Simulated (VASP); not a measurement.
PdPt:

```xyz
2
Lattice="1.3834 0.7987 4.5604 -1.3834 0.7987 4.5604 0.0000 -1.5974 4.5604" Properties=species:S:1:pos:R:3 pbc="T T T"
Pt    0.0000    0.0000    6.8406
Pd    0.0000    0.0000    0.0000
```

The cell comes from a database or a generator and needn't be the stable form of this composition.

| Item | Value |
| --- | --- |
| Program | VASP 6.6.1 |
| Task | relaxation of cell and atoms |
| Functional | RPBE |
| Potentials or basis | VASP PAW PBE potentials, release 64 (Pt, Pd) |
| Cutoff | 600 eV |
| k mesh | 11 × 11 × 11 |
| Occupations | fermi-dirac, width 0.05 eV |
| Spin | no spin polarisation |

At the start: pressure 8.4 GPa; volume 15.12 Å³/atom.

Problem. Where does the relaxation end?

Solution. Over 9 steps the energy falls by 15.6 meV/atom and the volume is 15.73 Å³/atom (+4.0 %); space group R-3m (No. 166, to 0.05 Å).

Step by step:
```csv
step,energy change (eV),largest force (eV/Å),pressure (GPa),volume (Å³)
1,0.0000,0.0000,8.40,30.23
2,0.0596,0.0000,-11.28,33.83
3,-0.0311,0.0000,-0.17,31.49
4,-0.0311,0.0000,-0.03,31.46
5,-0.0311,0.0000,0.12,31.44
6,-0.0312,0.0000,0.14,31.44
7,-0.0312,0.0000,0.14,31.43
8,-0.0312,0.0000,-0.23,31.50
9,-0.0313,0.0000,0.01,31.45
```

Final structure:
```
CELL_PARAMETERS angstrom
1.40471 0.81101 4.60155
-1.40471 0.81101 4.60155
0.00000 -1.62202 4.60155
ATOMIC_POSITIONS crystal
Pt 0.50000 0.50000 0.50000
Pd 0.00000 0.00000 0.00000
```

Caveat: the PAW data sets were made with another functional, which shifts forces and pressure a little.

Cost: the RPBE cell relaxation behind this (2 atoms in its input) took 21 min on one MPI rank of AMD EPYC 7R43 (Zen 3). The command was `mpirun -np 1 vasp_std > vasp.out`. The host was shared with other jobs, which can slow a run.
